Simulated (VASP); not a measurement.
## Ga2O3: gap on the k-mesh against volume scale, fitted and tested on a withheld row

System: Ga2O3, 4 Ga and 6 O in the cell, space group R-3c. From the study “Ga2O3: structure and properties in VASP”.

Method: rev-vdW-DF2; plane waves and PAW (Ga_d, O) (VASP 6.6.1). Settings shared by all rows: PAW datasets (Ga_d, O), PAW release PBE 64, 7×7×7 k-mesh, ENCUT 520 eV, ISMEAR 0, SIGMA 0.05 eV. Semilocal functionals usually underestimate gaps. Spin-orbit coupling is left out; it would split some degenerate bands. No search among competing phases was made, and a listed structure need not be the one stable at ambient conditions. All values are for a static lattice at zero temperature.

The table, with one value held back:

```
volume scale  gap on the k-mesh (eV)
        0.94                       ?
        0.96                   3.007
        0.98                   2.783
           1                   2.567
        1.02                   2.360
        1.04                   2.161
        1.06                   1.970
```

Q: Fit the rows given and predict the gap on the k-mesh at volume scale = 0.94.

**Law.** While the same band edges bound the gap, it moves smoothly with the deformation; a parabola in u = ln(V/1) holds the slope and its change. In symbols, E_g = c0 + c1 u + c2 u², with gap on the k-mesh in eV.

**Fit.** Least squares on 6 rows gives c0 = 2.5671, c1 = -10.5614 and c2 = 5.35979.

```csv
volume scale,u,computed,fit,computed − fit
0.96,-0.040822,3.007,3.0072,-0.0002
0.98,-0.020203,2.783,2.7827,0.0003
1,0,2.567,2.5671,-0.0001
1.02,0.019803,2.360,2.3601,-0.0001
1.04,0.039221,2.161,2.1611,-0.0001
1.06,0.058269,1.970,1.9699,0.0001
```

The slope at u = 0 is -10.6 eV per unit of ln V, the volume deformation potential of the gap.

**Prediction.** At volume scale = 0.94, u = -0.061875, so the law predicts 3.2411 eV. The computed value is 3.242 eV, 0.0009 above the prediction (under 0.1 % of it). The row lies beyond the fitted rows, so this is an extrapolation. The miss is 5.1 times the rms residual of the fit, 0.0002.

Measured cost of this study's runs, whether or not they are used above (VASP, SCF, rev-vdW-DF2, Ga2O3, 10 atoms, k-mesh 7×7×7, cutoff 520 eV): 7 runs, 3.4 to 3.8 min each, on 8 MPI ranks of AMD EPYC 7R43 (Zen 3), shared host.

[Lines on the potential files, build, host, timing and source positions are cut from VASP's logs without a mark.]

[Logs are printed without paths, hosts, clocks, repeated set-up lines and the standing remarks that a program may print on its own settings, such as how far it seeks lower states.]

[Hosts, paths, dates, database ids (printed as entryN), source tags and the programs' standing remarks are cut or masked in the printed files.]

[A measured line is paired with the nearest computed mode of its activity, which favours agreement.]

[In band tables of VASP the shares of atoms and orbitals are scaled to a sum of 1 inside the atoms' spheres.]
